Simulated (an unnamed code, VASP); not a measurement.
# Y (hcp): VASP beside the unnamed code, part 2 of 2

Wanted: the spread between two codes on one cell, functional and k mesh. The cell is taken from a series of runs on this material, whose earlier steps may have relaxed, scaled, displaced or heated it; both programs get it as it stands.

VASP 6.6.1 and the unnamed code.

So far. Step 2 (unnamed code: single point, r2SCAN0): The run ends at a pressure of 0.60 GPa.

### Step 3. VASP: single point, r2SCAN0

Level of this step: r2SCAN0; plane waves and PAW (Y_sv) (VASP).

The same cell, functional, mesh and smearing now go to VASP, with its own data sets.

Lines of VASP's logs that name or quote its potential files are left out.

The run reads the wave functions of an earlier VASP run, which isn't shown here.

The input, INCAR:

```
SYSTEM = Y
PREC = Accurate
ENCUT = 400
EDIFF = 1E-06
NELM = 100
ISMEAR = -1
SIGMA = 0.05
LREAL = .FALSE.
ALGO = Normal
LHFCALC = .TRUE.
AEXX = 0.25
METAGGA = R2SCAN
LASPH = .TRUE.
NBANDS = 17
PRECFOCK = Fast
LORBIT = 11
LWAVE = .FALSE.
LCHARG = .FALSE.
KPAR = 8
ISIF = 2
```

The input, POSCAR:

```
Y
1.0
    3.6838777603      0.0000000000      0.0000000000
   -1.8419388802      3.1903317249      0.0000000000
    0.0000000000      0.0000000000      5.7056252977
Y
2
Direct
    0.3333333333      0.6666666667      0.2500000000
    0.6666666667      0.3333333333      0.7500000000
```

The input, KPOINTS:

```
Automatic mesh
0
Gamma
7 7 4
0 0 0
```

PAW data sets: Y_sv (PBE family, release 64).

Launch:

```
mpirun -np 8 vasp_std
```

Numbers of over 12 decimals in the logs are rounded to 6 here.

Log:

```text
[banner, memory and clock lines left out]
running    8 mpi-ranks, on    1 nodes
 distrk:  each k-point on    1 cores,    8 groups
 distr:  one band on    1 cores,    1 groups

 POSCAR found type information on POSCAR Y
 POSCAR found :  1 types and       2 ions
|                                                                             |
|           W    W    AA    RRRRR   N    N  II  N    N   GGGG   !!!           |
|           W    W   A  A   R    R  NN   N  II  NN   N  G    G  !!!           |
|           W    W  A    A  R    R  N N  N  II  N N  N  G       !!!           |
|           W WW W  AAAAAA  RRRRR   N  N N  II  N  N N  G  GGG   !            |
|           WW  WW  A    A  R   R   N   NN  II  N   NN  G    G                |
|           W    W  A    A  R    R  N    N  II  N    N   GGGG   !!!           |
|                                                                             |
|     For optimal performance we recommend to set                             |
|       NCORE = 2 up to number-of-cores-per-socket                            |
|     NCORE specifies how many cores store one orbital (NPAR=cpu/NCORE).      |
|     This setting can greatly improve the performance of VASP for DFT.       |
|     The default, NCORE=1 might be grossly inefficient on modern             |
|     multi-core architectures or massively parallel machines. Do your        |
|     Unfortunately you need to use the default for GW and RPA                |
|     calculations (for HF NCORE is supported but not extensively tested      |
|     yet).                                                                   |
|                                                                             |

|                                                                             |
|               ----> ADVICE to this user running VASP <----                  |
|                                                                             |
|     You enforced a specific xc type in the INCAR file but a different       |
|     [... a line on the potential file left out ...]
|     I HOPE YOU KNOW WHAT YOU ARE DOING!                                     |
|                                                                             |

 LDA part: xc-table for (None), standard interpolation
 found WAVECAR, reading the header
 POSCAR, INCAR and KPOINTS ok, starting setup
 FFT: planning ... GRIDC
 FFT: planning ... GRID_SOFT
 FFT: planning ... GRID
 reading WAVECAR
 the WAVECAR file was read successfully
 initial charge from wavefunction
 entering main loop
       N       E                     dE             d eps       ncg     rms          rms(c)
DAV:   1    -0.371476466931E+02   -0.37148E+02   -0.12132E+00   852   0.566E+00    0.304E+00
DAV:   2    -0.371871241343E+02   -0.39477E-01   -0.87685E-02  1039   0.132E+00    0.361E+00
DAV:   3    -0.371848717780E+02    0.22524E-02   -0.11578E-02   967   0.565E-01    0.280E+00
DAV:   4    -0.371835553687E+02    0.13164E-02   -0.38794E-03   979   0.348E-01    0.194E+00
DAV:   5    -0.371832201048E+02    0.33526E-03   -0.14290E-03  1180   0.192E-01    0.127E+00
DAV:   6    -0.371831429874E+02    0.77117E-04   -0.37535E-04  1035   0.924E-02    0.784E-01
DAV:   7    -0.371831260257E+02    0.16962E-04   -0.10527E-04  1199   0.494E-02    0.476E-01
DAV:   8    -0.371831226443E+02    0.33814E-05   -0.27055E-05  1062   0.261E-02    0.284E-01
DAV:   9    -0.371831228247E+02   -0.18046E-06   -0.72041E-06   791   0.167E-02
   1 F= -.37183123E+02 E0= -.37180201E+02  d E =-.584449E-02
```

Parts of OUTCAR (step 3):

```text
ion  position               nearest neighbor table
   1  0.333  0.667  0.250-   2 3.56   2 3.56   2 3.56   2 3.56   2 3.56   2 3.56
   2  0.667  0.333  0.750-   1 3.56   1 3.56   1 3.56   1 3.56   1 3.56   1 3.56

  LATTYP: Found a hexagonal cell.
 ALAT       =     3.6838777603
 C/A-ratio  =     1.5488096156

 Subroutine GETGRP returns: Found 24 space group operations
 (whereof 12 operations were pure point group operations)

The static configuration has the point symmetry D_3d.
 The point group associated with its full space group is D_6h.

 Found     24 irreducible k-points:

   k-points           NKPTS =     24   k-points in BZ     NKDIM =    196   number of bands    NBANDS=     17

   dimension x,y,z NGX =    24 NGY =   24 NGZ =   40
   dimension x,y,z NGXF=    48 NGYF=   48 NGZF=   80

   ENCUT  =  400.0 eV  29.40 Ry    5.42 a.u.   6.01  6.01  9.30*2*pi/ulx,y,z

   NELECT =      22.0000    total number of electrons

 k-points in reciprocal lattice and weights: Automatic mesh
   0.00000000  0.00000000  0.00000000       0.005
   0.14285714  0.00000000  0.00000000       0.031
   0.28571429 -0.00000000  0.00000000       0.031
   0.42857143 -0.00000000  0.00000000       0.031
   0.14285714  0.14285714  0.00000000       0.031
   0.28571429  0.14285714  0.00000000       0.061
   0.42857143  0.14285714  0.00000000       0.031
   0.28571429  0.28571429  0.00000000       0.031
   0.00000000  0.00000000  0.25000000       0.010
[...]
0.42857143  0.14285714  0.50000000       0.031
   0.28571429  0.28571429  0.50000000       0.031

  exchange ACFDT corr.  =         0.00000000  see jH, gK, PRB 81, 115126

 average (electrostatic) potential at core
       1 -36.0547       2 -36.0547

 E-fermi :   3.0312

 k-point     1 :       0.0000    0.0000    0.0000
  band No.  band energies     occupation
    ...
      6     -22.4350      2.00000
      7     -22.4350      2.00000
      8     -22.3892      2.00000
      9      -3.2047      2.00000
     10       0.4837      2.00000
     11       3.9328      0.00000
     12       5.7718      0.00000
     13       5.7719      0.00000
     14       6.2488      0.00000
     15       6.4836      0.00000
    ...

 k-point     2 :       0.1429    0.0000    0.0000
  band No.  band energies     occupation
    ...
      6     -22.5114      2.00000
      7     -22.4431      2.00000
      8     -22.4079      2.00000
      9      -2.7216      2.00000
     10       0.9053      2.00000
     11       3.4874      0.00022
     12       4.8471      0.00000
     13       5.9626      0.00000
     14       6.1843      0.00000
     15       6.3822      0.00000
    ...

 k-point     3 :       0.2857   -0.0000    0.0000
  band No.  band energies     occupation
    ...
      7     -22.4647      2.00000
      8     -22.4632      2.00000
      9      -1.4394      2.00000
     10       1.6610      2.00000
     11       2.2991      2.00000
     12       3.5691      0.00004
     13       5.3956      0.00000
     14       5.6362      0.00000
     15       5.8598      0.00000
     16       7.3634      0.00000
    ...

  Total        0.2545132      0.2545132      0.0695387     -0.0000000     -0.0000000     -0.0000000
  in kB        6.0810216      6.0810216      1.6614704     -0.0000000     -0.0000000     -0.0000000
  external PRESSURE =       4.6078378 kB  Pullay stress =       0.0000000 kB

  energy-cutoff  :      400.00
  volume of cell :       67.06
      direct lattice vectors                 reciprocal lattice vectors
     3.683877760  0.000000000  0.000000000     0.271453090  0.156723514  0.000000000
    -1.841938880  3.190331725  0.000000000     0.000000000  0.313447029  0.000000000
     0.000000000  0.000000000  5.705625298     0.000000000  0.000000000  0.175265628

 POSITION                                       TOTAL-FORCE (eV/Angst)
 -----------------------------------------------------------------------------------
     -0.00000      2.12689      1.42641         0.000000      0.000000      0.000000
      1.84194      1.06344      4.27922        -0.000000      0.000000     -0.000000
 -----------------------------------------------------------------------------------
    total drift:                                0.000000      0.000001     -0.000000

  FREE ENERGIE OF THE ION-ELECTRON SYSTEM (eV)
  ---------------------------------------------------
  free  energy   TOTEN  =       -37.1831228247 eV

  energy  without entropy=      -37.1772783372  energy(sigma->0) =      -37.18020058

 total charge
# of ion       s       p       d       f       tot
--------------------------------------------------
    1        2.260   6.275   0.803   0.006   9.345
    2        2.260   6.275   0.803   0.006   9.345
--------------------------------------------------
tot          4.519  12.551   1.607   0.013  18.689

[... 3 further parts left out ...]
```

The run ends at a pressure of 0.46 GPa.

### Step 4. Side by side

Known differences besides the potentials themselves: exact exchange at q = 0 is treated differently, which shows on coarse meshes; VASP keeps PBE cores, the unnamed code makes them for the functional; the cutoff is 500 eV in the unnamed code and 400 eV in VASP; VASP takes a coarser grid for exact exchange (PRECFOCK = Fast). Total energies have different zeros and are not compared.

Both answers:

```csv
quantity,unnamed code,VASP,difference
pressure (GPa),0.60,0.46,+0.14
```

### Step 5. Outcome

```
difference in pressure (single point, r2SCAN0) : 0.14 GPa
```

What this shows: The difference in pressure is 0.14 GPa (single point, r2SCAN0), within the 1 GPa picked in this series as the mark of a large difference. How closely two codes agree says nothing of how well the functional describes the real material.

[Lines on the potential files, build, host, timing and source positions are cut from VASP's logs without a mark.]

[Logs are printed without paths, hosts, clocks, repeated set-up lines and the standing remarks that a program may print on its own settings, such as how far it seeks lower states.]

[Hosts, paths, dates, database ids (printed as entryN), source tags and the programs' standing remarks are cut or masked in the printed files.]

[VASP runs that did not converge can be left out without a line of their own.]
